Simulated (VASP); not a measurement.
# MgTe: lattice, stiffness and zone-centre modes, part 2 of 2

What lattice, stiffness and vibrations does MgTe have at one level of theory? The starting structure is a computed structure from the Materials Project. All runs use LDA.

VASP 6.6.1.

So far. Step 3 (Elastic constants): The elastic tensor has C11 = 107.8, C12 = 27.0, C44 = 32.7 GPa; its Hill averages are a bulk modulus of 53.9 and a shear modulus of 35.6 GPa. Step 4 (Modes of the relaxed cell): The zone-centre modes at 24.935 Å³ an atom are T1u 163.6 cm⁻¹.

## 5. Modes at 0.97 of that volume

Level of this step: LDA; plane waves and PAW (Te, Mg) (VASP).

Shape and positions were first relaxed at this volume, in a run that isn't shown.

Contents of INCAR:

```
SYSTEM = MgTe
PREC = Accurate
ENCUT = 500
EDIFF = 1E-08
NELM = 100
ISMEAR = 0
SIGMA = 0.03
LREAL = .FALSE.
ALGO = Normal
GGA = CA
NBANDS = 10
LORBIT = 11
LWAVE = .FALSE.
LCHARG = .FALSE.
KPAR = 4
IBRION = 8
LEPSILON = .TRUE.
LPEAD = .TRUE.
ISIF = 2
```

Contents of POSCAR:

```
MgTe
1.0
    0.0000000000      2.8919691817      2.8919691817
    2.8919691817      0.0000000000      2.8919691817
    2.8919691817      2.8919691817      0.0000000000
Te Mg
1 1
Direct
    0.5000000000      0.5000000000      0.5000000000
    0.0000000000      0.0000000000      0.0000000000
```

Contents of KPOINTS:

```
Automatic mesh
0
Gamma
12 12 12
0 0 0
```

Potentials, in the order of the species: Te and Mg (LDA family, release 64).

Launch:

```bash
$ mpirun -np 4 vasp_std
```

The log of the run:

```text
[... set-up lines as in an earlier step ...]
 entering main loop
       N       E                     dE             d eps       ncg     rms          rms(c)
DAV:   1     0.195241996020E+02    0.19524E+02   -0.30150E+03  1464   0.593E+02
DAV:   2    -0.637401667386E+01   -0.25898E+02   -0.24537E+02  1848   0.860E+01
DAV:   3    -0.752899927709E+01   -0.11550E+01   -0.11534E+01  1766   0.202E+01
DAV:   4    -0.753939169983E+01   -0.10392E-01   -0.10392E-01  1860   0.230E+00
[...]
DAV:  12    -0.732568571319E+01    0.58162E-07   -0.15018E-07  1684   0.242E-03    0.753E-03
DAV:  13    -0.732568569153E+01    0.21660E-07   -0.71842E-08  1608   0.112E-03    0.532E-04
DAV:  14    -0.732568569189E+01   -0.36164E-09   -0.15258E-09   890   0.264E-04
   1 F= -.73256857E+01 E0= -.73256857E+01  d E =-.533542E-20
 Linear response reoptimize wavefunctions to high precision
DAV:   1    -0.732568569166E+01    0.23039E-09   -0.52724E-10  1000   0.127E-04
DAV:   2    -0.732568569164E+01    0.20805E-10   -0.38128E-11   870   0.502E-05
 Linear response to external field (no local field effect), progress :
[...]
RMM:  10    -0.488821075042E-01   -0.89004E-08   -0.17279E-09  6058   0.159E-05    0.121E-05
 first order change of Fermi-energy   0.10611E-02
 force on displaced ion       1 direction 1 :  -2.440   0.000   0.000
 Born effective charge ion    1 direction 1 :  -2.598   0.000   0.000
 Linear response progress:
  Degree of freedom:   2/  2
       N       E                     dE             d eps       ncg     rms          rms(c)
RMM:   1    -0.221952587833E-02   -0.22195E-02   -0.62620E-04  6368   0.318E-01
RMM:   2    -0.210660748330E-02    0.11292E-03   -0.87418E-05  5161   0.596E-02    0.442E-02
RMM:   3    -0.209276785077E-02    0.13840E-04   -0.12122E-05  5291   0.176E-02    0.251E-02
RMM:   4    -0.210121918647E-02   -0.84513E-05   -0.91692E-06  5202   0.148E-02    0.353E-03
[...]
RMM:   8    -0.209448477188E-02   -0.49449E-07   -0.46914E-11  5720   0.292E-05    0.239E-05
RMM:   9    -0.209449563429E-02   -0.10862E-07   -0.70345E-12  5830   0.900E-06    0.267E-06
RMM:  10    -0.209449672539E-02   -0.10911E-08    0.53583E-11  4926   0.298E-06    0.126E-06
 first order change of Fermi-energy  -0.11903E-03
 force on displaced ion       2 direction 1 :  -2.439   0.000   0.000
 Born effective charge ion    2 direction 1 :   2.596   0.000   0.000
 Born effective charges drift removed
 Linear response finished
```

It took 63 s on 4 MPI ranks of Intel Xeon 6975P-C (Granite Rapids), shared host; peak memory 1.9 GiB.

Parts of OUTCAR (step 5):

```text
  Total        0.5104715      0.5104715      0.5104715      0.0000000      0.0000000      0.0000000
  in kB       16.9071766     16.9071766     16.9071766      0.0000000      0.0000000      0.0000000
  external PRESSURE =      16.9071766 kB  Pullay stress =       0.0000000 kB

 POSITION                                       TOTAL-FORCE (eV/Angst)
 -----------------------------------------------------------------------------------
      2.89197      2.89197      2.89197        -0.000000     -0.000000     -0.000000
      0.00000      0.00000      0.00000         0.000000      0.000000      0.000000
 -----------------------------------------------------------------------------------
    total drift:                               -0.000000     -0.000000      0.000000

 MACROSCOPIC STATIC DIELECTRIC TENSOR (including local field effects in DFT)
 ------------------------------------------------------
           8.882238    -0.000000     0.000000
          -0.000000     8.882238     0.000000
          -0.000000    -0.000000     8.882238
 ------------------------------------------------------

 MACROSCOPIC STATIC DIELECTRIC TENSOR IONIC CONTRIBUTION
 ------------------------------------------------------
          10.345813    -0.000000     0.000000
          -0.000000    10.345813    -0.000000
           0.000000    -0.000000    10.345813
 ------------------------------------------------------

[... 1 part as in an earlier step ...]

[... 1 further part left out ...]
```

The zone-centre modes at 24.187 Å³ an atom are T1u 180.2 cm⁻¹.

## 6. Modes at 1.03 of that volume

Shape and positions were first relaxed at this volume, in a run that isn't shown.

INCAR is that of step 5.

Contents of POSCAR:

```
MgTe
1.0
    0.0000000000      2.9504085464      2.9504085464
    2.9504085464      0.0000000000      2.9504085464
    2.9504085464      2.9504085464      0.0000000000
Te Mg
1 1
Direct
    0.5000000000      0.5000000000      0.5000000000
    0.0000000000      0.0000000000      0.0000000000
```

KPOINTS is that of step 5.

Launch:

```bash
$ mpirun -np 4 vasp_std
```

The log of the run:

```text
[... set-up lines as in an earlier step ...]
 entering main loop
       N       E                     dE             d eps       ncg     rms          rms(c)
DAV:   1     0.194887181993E+02    0.19489E+02   -0.30710E+03  1440   0.594E+02
DAV:   2    -0.633152567009E+01   -0.25820E+02   -0.24565E+02  1816   0.839E+01
DAV:   3    -0.754662786026E+01   -0.12151E+01   -0.12133E+01  1730   0.207E+01
DAV:   4    -0.755951564169E+01   -0.12888E-01   -0.12887E-01  1838   0.260E+00
[...]
DAV:  12    -0.732552043934E+01    0.95908E-07   -0.22719E-07  1618   0.275E-03    0.718E-03
DAV:  13    -0.732552041572E+01    0.23615E-07   -0.82484E-08  1662   0.120E-03    0.405E-04
DAV:  14    -0.732552041606E+01   -0.33407E-09   -0.16208E-09   886   0.274E-04
   1 F= -.73255204E+01 E0= -.73255204E+01  d E =-.704083E-18
 Linear response reoptimize wavefunctions to high precision
DAV:   1    -0.732552041588E+01    0.17747E-09   -0.45270E-10   996   0.126E-04
DAV:   2    -0.732552041592E+01   -0.39790E-10   -0.43551E-11   852   0.535E-05
 Linear response to external field (no local field effect), progress :
[...]
RMM:  11    -0.492368301113E-01    0.90428E-09    0.44510E-09  5410   0.783E-06    0.428E-06
 first order change of Fermi-energy   0.99426E-03
 force on displaced ion       1 direction 1 :  -1.629   0.000   0.000
 Born effective charge ion    1 direction 1 :  -2.700   0.000   0.000
 Linear response progress:
  Degree of freedom:   2/  2
       N       E                     dE             d eps       ncg     rms          rms(c)
RMM:   1    -0.215291540631E-02   -0.21529E-02   -0.67409E-04  6335   0.309E-01
RMM:   2    -0.204947917950E-02    0.10344E-03   -0.84777E-05  5152   0.581E-02    0.431E-02
RMM:   3    -0.203457451140E-02    0.14905E-04   -0.10730E-05  5264   0.165E-02    0.246E-02
RMM:   4    -0.203891087873E-02   -0.43364E-05   -0.82647E-06  5157   0.140E-02    0.344E-03
[...]
RMM:   8    -0.203066434696E-02   -0.54503E-07   -0.28097E-11  5676   0.302E-05    0.200E-05
RMM:   9    -0.203067574301E-02   -0.11396E-07   -0.19021E-11  5751   0.866E-06    0.298E-06
RMM:  10    -0.203067653083E-02   -0.78783E-09   -0.99858E-11  4766   0.256E-06    0.110E-06
 first order change of Fermi-energy  -0.87538E-04
 force on displaced ion       2 direction 1 :  -1.630   0.000   0.000
 Born effective charge ion    2 direction 1 :   2.698   0.000   0.000
 Born effective charges drift removed
 Linear response finished
```

Run time: 64 s. Hardware: 4 MPI ranks; peak memory 1.9 GiB; 4.2 min of CPU time.

Parts of OUTCAR (step 6):

```text
  Total       -0.4958433     -0.4958433     -0.4958433      0.0000000      0.0000000     -0.0000000
  in kB      -15.4660192    -15.4660192    -15.4660192      0.0000000      0.0000000     -0.0000000
  external PRESSURE =     -15.4660192 kB  Pullay stress =       0.0000000 kB

 POSITION                                       TOTAL-FORCE (eV/Angst)
 -----------------------------------------------------------------------------------
      2.95041      2.95041      2.95041         0.000000      0.000000      0.000000
      0.00000      0.00000      0.00000        -0.000000     -0.000000     -0.000000
 -----------------------------------------------------------------------------------
    total drift:                               -0.000000     -0.000000      0.000000

 MACROSCOPIC STATIC DIELECTRIC TENSOR (including local field effects in DFT)
 ------------------------------------------------------
           8.940533     0.000000    -0.000000
           0.000000     8.940533     0.000000
          -0.000000     0.000000     8.940533
 ------------------------------------------------------

 MACROSCOPIC STATIC DIELECTRIC TENSOR IONIC CONTRIBUTION
 ------------------------------------------------------
          15.757258     0.000000     0.000000
           0.000000    15.757258    -0.000000
           0.000000    -0.000000    15.757258
 ------------------------------------------------------

[... 1 part as in an earlier step ...]

[... 1 further part left out ...]
```

The zone-centre modes at 25.683 Å³ an atom are T1u 147.3 cm⁻¹.

## 7. The runs compared

```
                         run  volume (Å³/atom)    T1u  core minutes
                  relaxation            24.935      -          0.12
           elastic constants            24.935      -          5.13
   modes of the relaxed cell            24.935  163.6          4.33
modes at 0.97 of that volume            24.187  180.2           4.2
modes at 1.03 of that volume            25.683  147.3          4.27
```

Modes are in cm⁻¹, degenerate ones as one, matched by symmetry and order. A number in brackets counts the listed modes of one symmetry from the lowest. The symmetry labels come from an automatic analysis and can be wrong where levels nearly coincide. Core minutes are wall time times ranks of the run shown, on a shared host.

## 8. Summary of results

```yaml
relaxed_volume: 24.93 Å³/atom
bulk_modulus_from_two_volumes: 53.9 GPa
hill_shear_modulus: 35.6 GPa
mode_t1u: 163.6 cm⁻¹
grueneisen_parameter_of_t1u: 3.36
```

At the LDA level MgTe relaxes to 24.93 Å³ an atom. The bulk modulus is 53.9 GPa from the pressures at two volumes and 53.9 GPa as the Hill average of the elastic tensor, so the two routes agree. The mode Grüneisen parameters, from the cells at 0.97 and 1.03 of the volume, come to 3.36 (T1u). The dielectric constants and Born charges in the logs aren't compared here; at a small gap they can be far off, and in a run without a gap they mean nothing. The frequencies are harmonic, and the splitting of polar modes by their long-range field is left out. All values are for a static lattice. Further runs on this material are not shown.

[Lines on the potential files, build, host, timing and source positions are cut from VASP's logs without a mark.]

[Logs are printed without paths, hosts, clocks, repeated set-up lines and the standing remarks that a program may print on its own settings, such as how far it seeks lower states.]

[Hosts, paths, dates, database ids (printed as entryN), source tags and the programs' standing remarks are cut or masked in the printed files.]
